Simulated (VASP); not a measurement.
# BaGa2H2 (P-3m1) in VASP: further runs

BaGa2H2 is run at these levels: PBEsol; tasks: single point.

All numbers are computed with VASP 6.6.1; they aren't measurements. Logs are shortened: lines on timing, memory, paths and dates and some standing lists are left out, and cuts for length are marked.

## Step 1: The cell of the first run

It takes space group P-3m1 (No. 164, trigonal). Conventional cell: a = 4.529 Å, b = 4.529 Å, c = 5.193 Å, α = 90.00°, β = 90.00°, γ = 120.00°. Within 3.6 Å of Ba (site symmetry -3m) lie 6 H at 2.69 Å and 6 Ga at 3.57 Å. Ga (site symmetry 3m) has 1 H at 1.79 Å within 2.4 Å. Within 2.4 Å of H (site symmetry 3m) lie 1 Ga at 1.79 Å.

## Step 2: Single point, PBEsol (strain +0.0600 x Voigt [0, 0, 1, 0, 0, 0])

File INCAR:

```
SYSTEM = BaGa2H2
  PREC = Accurate
  ENCUT = 520
  EDIFF = 1E-7
  ISMEAR = 0
  SIGMA = 0.15
  LREAL = .FALSE.
  LASPH = .TRUE.
  NELM = 80
  ALGO = Normal
  ISIF = 2
  LWAVE = .FALSE.
  LCHARG = .FALSE.
  GGA = PS
  NBANDS = 27
```

File KPOINTS:

```
Automatic mesh
0
G
  12 12 10
  0 0 0
```

File POSCAR:

```
BaGa2H2
1.0
    4.5285988553      0.0000000000      0.0000000000
   -2.2642994276      3.9218816522      0.0000000000
    0.0000000000      0.0000000000      5.1930460000
Ba Ga H
1 2 2
Direct
    0.0000000000      0.0000000000      0.0000000000
    0.3333333333      0.6666666667      0.4680000000
    0.6666666667      0.3333333333      0.5320000000
    0.3333333333      0.6666666667      0.1232000000
    0.6666666667      0.3333333333      0.8768000000
```

Potentials or basis: VASP PAW PBE potentials, release 64 (Ba_sv, Ga_d, H).

Command:

```bash
cat potpaw_PBE.64/Ba_sv/POTCAR potpaw_PBE.64/Ga_d/POTCAR potpaw_PBE.64/H/POTCAR > POTCAR
mpirun -np 1 vasp_std > vasp.out
```

OUTCAR:

```text
SYSTEM = BaGa2H2
   PREC = Accurate
   ENCUT = 520
   EDIFF = 1E-7
   ISMEAR = 0
   LREAL = .FALSE.
   LASPH = .TRUE.
   NELM = 80
   ISIF = 2
   GGA = PS

 ion  position               nearest neighbor table
   1  0.000  0.000  0.000-   4 2.69   5 2.69   4 2.69   5 2.69   5 2.69   4 2.69   2 3.57   3 3.57
                             2 3.57   3 3.57   2 3.57   3 3.57   3 3.80   2 3.80   2 3.80   3 3.80
   2  0.333  0.667  0.468-   4 1.79   3 2.64   3 2.64   3 2.64   1 3.57   1 3.57   1 3.57   1 3.80
                             1 3.80   1 3.80
   3  0.667  0.333  0.532-   5 1.79   2 2.64   2 2.64   2 2.64   1 3.57   1 3.57   1 3.57   1 3.80
                             1 3.80   1 3.80
   4  0.333  0.667  0.123-   2 1.79   1 2.69   1 2.69   1 2.69
   5  0.667  0.333  0.877-   3 1.79   1 2.69   1 2.69   1 2.69

  LATTYP: Found a hexagonal cell.
 ALAT       =     4.5285988553
 C/A-ratio  =     1.1467224556

  Lattice vectors:

 A1 = (   4.5285988553,   0.0000000000,   0.0000000000)
 A2 = (  -2.2642994276,   3.9218816522,   0.0000000000)
 A3 = (   0.0000000000,   0.0000000000,   5.1930460000)

Analysis of symmetry for initial positions (statically):
=====================================================================
 Subroutine PRICEL returns:
 Original cell was already a primitive cell.

 Routine SETGRP: Setting up the symmetry group for a
 hexagonal supercell.

 Subroutine GETGRP returns: Found 12 space group operations
 (whereof 12 operations were pure point group operations)
 out of a pool of 24 trial point group operations.

The static configuration has the point symmetry D_3d.

Analysis of symmetry for dynamics (positions and initial velocities):
=====================================================================
 Subroutine PRICEL returns:
 Original cell was already a primitive cell.

 Routine SETGRP: Setting up the symmetry group for a
 hexagonal supercell.

 Subroutine GETGRP returns: Found 12 space group operations
 (whereof 12 operations were pure point group operations)
 out of a pool of 24 trial point group operations.

The dynamic configuration has the point symmetry D_3d.

 Subroutine INISYM returns: Found 12 space group operations
 (whereof 12 operations are pure point group operations),
 and found     1 'primitive' translations

----------------------------------------------------------------------------------------

                                     Primitive cell

  volume of cell :      92.2318
[... 92 lines left out ...]
   LASPH  =      T    aspherical Exc in radial PAW
   ENCUT  =  520.0 eV  38.22 Ry    6.18 a.u.   8.42  8.42  9.66*2*pi/ulx,y,z
   NELM   =     80;   NELMIN=  2; NELMDL= -5     # of ELM steps
   EDIFF  = 0.1E-06   stopping-criterion for ELM
   LREAL  =      F    real-space projection
   EDIFFG = 0.1E-05   stopping-criterion for IOM
   NSW    =      0    number of steps for IOM
   IBRION =     -1    ionic relax: 0-MD 1-quasi-New 2-CG
   NFREE  =      0    steps in history (QN), initial steepest desc. (CG)
   ISIF   =      2    stress and relaxation
   ISYM   =      2    0-nonsym 1-usesym 2-fastsym
   POTIM  = 0.5000    time-step for ionic-motion
   TEBEG  =    0.0;   TEEND  =   0.0 temperature during run
   PSTRESS=    0.0 pullay stress
   NELECT =      38.0000    total number of electrons
   NUPDOWN=      -1.0000    fix difference up-down
   EMIN   =  10.00;   EMAX   =-10.00  energy-range for DOS
   EFERMI =   0.00;   METHOD = LEGACY
   ISMEAR =     0;   SIGMA  =   0.15  broadening in eV -4-tet -1-fermi 0-gaus
   EFERMI_NEDOS =   21; number of points for ismear=-14 and -15
   IALGO  =     38    algorithm
   IMIX   =      4    mixing-type and parameters
     AMIX     =   0.40;   BMIX     =  1.00
     AMIX_MAG =   1.60;   BMIX_MAG =  1.00
  volume/ion in A,a.u.               =      18.45       124.48
  Fermi-wavevector in a.u.,A,eV,Ry     =   1.218174  2.302014 20.190325  1.483947
  Thomas-Fermi vector in A             =   2.353469
   LORBIT       =      0    0 simple, 1 ext, 2 COOP (PROOUT), +10 PAW based schemes
   GGA     = PS    functional components
   LHFCALC =     F    Hartree Fock is set to
   AEXX    =    0.0000 exact exchange contribution
   IVDW    =     0    specifies the selected vdW correction
   LEPSILON=     F    determine dielectric tensor
   LRPA    =     F    only Hartree local field effects (RPA)
 non-spin polarized calculation
 Gauss-broadening in eV      SIGMA  =   0.15
  energy-cutoff  :      520.00
  volume of cell :       92.23
 maximum number of plane-waves:      2515
 NGX is ok and might be reduce to    36
   NGX = 17   NGY = 17   NGZ = 19

 number of electron      38.0000008 magnetization

 Free energy of the ion-electron system (eV)
  ---------------------------------------------------
  ext. energy  EPLUGINS =         0.00000000
  ---------------------------------------------------
  free energy    TOTEN  =       -17.65322103 eV

  energy without entropy =      -17.64877905  energy(sigma->0) =      -17.65100004

 E-fermi :   3.2709     XC(G=0):  -9.6463

 val. band max:        3.2574925056   @ k =   0.3333   0.0000   0.1000
 cond. band min:       3.2823316141   @ k =   0.5000  -0.0000   0.1000
 fundamental gap:      0.0248391085
 Fermi energy:         3.2709359680

 k-point     1 :       0.0000    0.0000    0.0000
  band No.  band energies     occupation
      1     -24.7625      2.00000
      2     -11.4826      2.00000
      3     -11.3897      2.00000
      4     -11.3897      2.00000
      5     -11.3874      2.00000
      6     -11.3874      2.00000
[... 709 lines left out ...]
     26       7.7107      0.00000
     27       8.2645      0.00000

 [... further k-points ...]
[... 5 lines left out ...]
  --------------------------------------------------------------------------------------
  -------------------------------------------------------------------------------------
  Total       -1.1311793     -1.1311793     -3.9021419     -0.0000000      0.0000000     -0.0000000
  in kB      -19.6499537    -19.6499537    -67.7849281     -0.0000000      0.0000000     -0.0000000
  external PRESSURE =     -35.6949452 kB  Pullay stress =       0.0000000 kB

 VOLUME and BASIS-vectors are now :
 -----------------------------------------------------------------------------
  energy-cutoff  :      520.00
  volume of cell :       92.23
      direct lattice vectors                 reciprocal lattice vectors
     4.528598855  0.000000000  0.000000000     0.220818852  0.127489824  0.000000000
    -2.264299428  3.921881652  0.000000000     0.000000000  0.254979647  0.000000000
     0.000000000  0.000000000  5.193046000     0.000000000  0.000000000  0.192565211

 POSITION                                       TOTAL-FORCE (eV/Angst)
 -----------------------------------------------------------------------------------
      0.00000      0.00000      0.00000        -0.000000      0.000000      0.000000
     -0.00000      2.61459      2.43035         0.000000     -0.000000     -0.234326
      2.26430      1.30729      2.76270        -0.000000      0.000000      0.234326
     -0.00000      2.61459      0.63978        -0.000000      0.000000      0.500150
      2.26430      1.30729      4.55326        -0.000000      0.000000     -0.500150
 -----------------------------------------------------------------------------------
    total drift:                               -0.000000      0.000000      0.000000

  FREE ENERGIE OF THE ION-ELECTRON SYSTEM (eV)
  ---------------------------------------------------
  free  energy   TOTEN  =       -17.6532210313 eV

  energy  without entropy=      -17.6487790512  energy(sigma->0) =      -17.65100004
```

It took 5.2 min on 1 thread of Intel Xeon Platinum 8259CL at 2.50GHz (Skylake/Cascade Lake), shared host; peak memory 0.5 GiB.

Results:

```yaml
Free_energy: -17.6532 eV
Pressure: -3.6 GPa
Largest_force: 0.500 eV/Å
Band_gap_on_the_k_mesh: zero (bands 19 and 20 overlap by 0.80 eV)
```

Forces on the atoms (eV/Å):
```
Ba   0.000  0.000  0.000
Ga   0.000  0.000 -0.234
Ga   0.000  0.000  0.234
H    0.000  0.000  0.500
H    0.000  0.000 -0.500
```

Stress tensor (GPa, compression positive):
```
-1.96  0.00  0.00
 0.00 -1.96  0.00
 0.00  0.00 -6.78
```

Caveat: the cell differs from its parent crystal (strain +0.0600 x Voigt [0, 0, 1, 0, 0, 0]); the cell stands under tension; the PAW data sets were made with another functional, which shifts forces and pressure a little; spin-orbit coupling is left out, which moves the levels of the heavy elements.

## Step 3: Single point, PBEsol (strain -0.0600 x Voigt [0, 0, 1, 0, 0, 0])

File INCAR:

```
PREC = Accurate
ENCUT = 520
EDIFF = 1E-6
ISMEAR = 0
SIGMA = 0.15
LREAL = False
LASPH = True
NELM = 80
ALGO = Normal
ISIF = 2
LWAVE = False
LCHARG = False
GGA = PS
NBANDS = 27
```

File KPOINTS:

```
regular mesh
0
Gamma
  12 12 10
```

Edit POSCAR of step 2 so:

```diff
@@ -4,3 +4,3 @@
    -2.2642994276      3.9218816522      0.0000000000
-    0.0000000000      0.0000000000      5.1930460000
+    0.0000000000      0.0000000000      4.6051540000
 Ba Ga H
```

Potentials or basis: VASP PAW PBE potentials, release 64 (Ba_sv, Ga_d, H).

Command:

```bash
cat potpaw_PBE.64/Ba_sv/POTCAR potpaw_PBE.64/Ga_d/POTCAR potpaw_PBE.64/H/POTCAR > POTCAR
mpirun -np 1 vasp_std > vasp.out
```

Run time: 1.9 min. Hardware: 1 thread of Intel Xeon 6975P-C (Granite Rapids), shared host; peak memory 0.47 GiB.

It converged, with:

* Free energy: -17.6974 eV
* Pressure: 2.2 GPa
* Largest force: 0.862 eV/Å
* Band gap on the k mesh: zero (bands 19 and 20 overlap by 0.55 eV)

Forces in eV/Å, atoms in the order of the input:
```
Ba   0.000  0.000  0.000
Ga   0.000  0.000  0.726
Ga   0.000  0.000 -0.726
H    0.000  0.000 -0.862
H    0.000  0.000  0.862
```

Stress tensor (GPa, compression positive):
```
-0.48  0.00  0.00
 0.00 -0.48  0.00
 0.00  0.00  7.69
```

Levels at points of the mesh, in eV from the Fermi level:
| k point | band 15 | band 16 | band 17 | band 18 | band 19 | band 20 | band 21 | band 22 | band 23 | band 24 |
| --- | --- | --- | --- | --- | --- | --- | --- | --- | --- | --- |
| (0.00, 0.00, 0.00) | -9.51 | -4.75 | -2.94 | -0.79 | -0.79 | 0.52 | 3.57 | 3.83 | 3.83 | 4.09 |
| (0.50, 0.00, 0.00) | -7.15 | -7.13 | -2.91 | -1.59 | -0.80 | -0.16 | 2.39 | 3.19 | 3.34 | 4.52 |
| (0.00, 0.00, 0.50) | -7.99 | -6.73 | -2.28 | 0.05 | 0.39 | 0.39 | 1.18 | 1.18 | 1.95 | 1.95 |
| (0.50, 0.00, 0.50) | -7.82 | -5.92 | -4.11 | -3.12 | -1.72 | 2.05 | 4.87 | 4.99 | 5.07 | 5.71 |

Caveat: the cell differs from its parent crystal (strain -0.0600 x Voigt [0, 0, 1, 0, 0, 0]); the PAW data sets were made with another functional, which shifts forces and pressure a little; spin-orbit coupling is left out, which moves the levels of the heavy elements.
